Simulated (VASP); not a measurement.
PmHf: equation of state with PBE

Crystal: PmHf.

```
CELL_PARAMETERS angstrom
3.37466 0.00000 0.00000
-1.68733 2.92254 0.00000
0.00000 0.00000 5.55276
ATOMIC_POSITIONS crystal
Hf 0.33333 0.66667 0.50000
Pm 0.00000 0.00000 0.00000
```

The cell comes from a database or a generator and needn't be the stable form of this composition.

```yaml
Program: VASP 6.6.1
Task: equation of state
Functional: PBE
Potentials_or_basis: VASP PAW PBE potentials, release 64 (Hf_pv, Pm)
Cutoff: 520 eV
k_mesh: 9 × 9 × 5
Occupations: fermi-dirac, width 0.05 eV
Spin: collinear spin, ferromagnetic start
Starting_moments: "[0.0, 4.0] μB"
Further_INCAR_settings: ALGO = Normal; EDIFF = 1e-07; NBANDS = 24
```

```
Equilibrium volume                        : 26.08 Å³/atom
Bulk modulus at fixed shape and positions : 54 GPa
Pressure derivative of the bulk modulus   : 3.8
```

Energy against volume, from the lowest point:
```
volume (Å³/atom)  energy (meV/atom)
          25.739               0.53
          26.287               0.00
          26.835               3.24
          27.382               9.88
          27.930              19.60
          28.478              32.09
```

All runs of the series together: 12 min on 1 thread of Intel(R) Xeon(R) 6975P-C (Granite Rapids) (shared host).

Caveat: the magnetic or orbital state may not be the lowest; the cell was scaled at fixed shape and fractional positions, which overstates the stiffness of a crystal with free parameters, most of all of layers and chains; without U or exact exchange the f levels are misplaced, which can close gaps and shift moments and volumes. Spin-orbit coupling is left out, which matters for the levels of Hf, Pm.
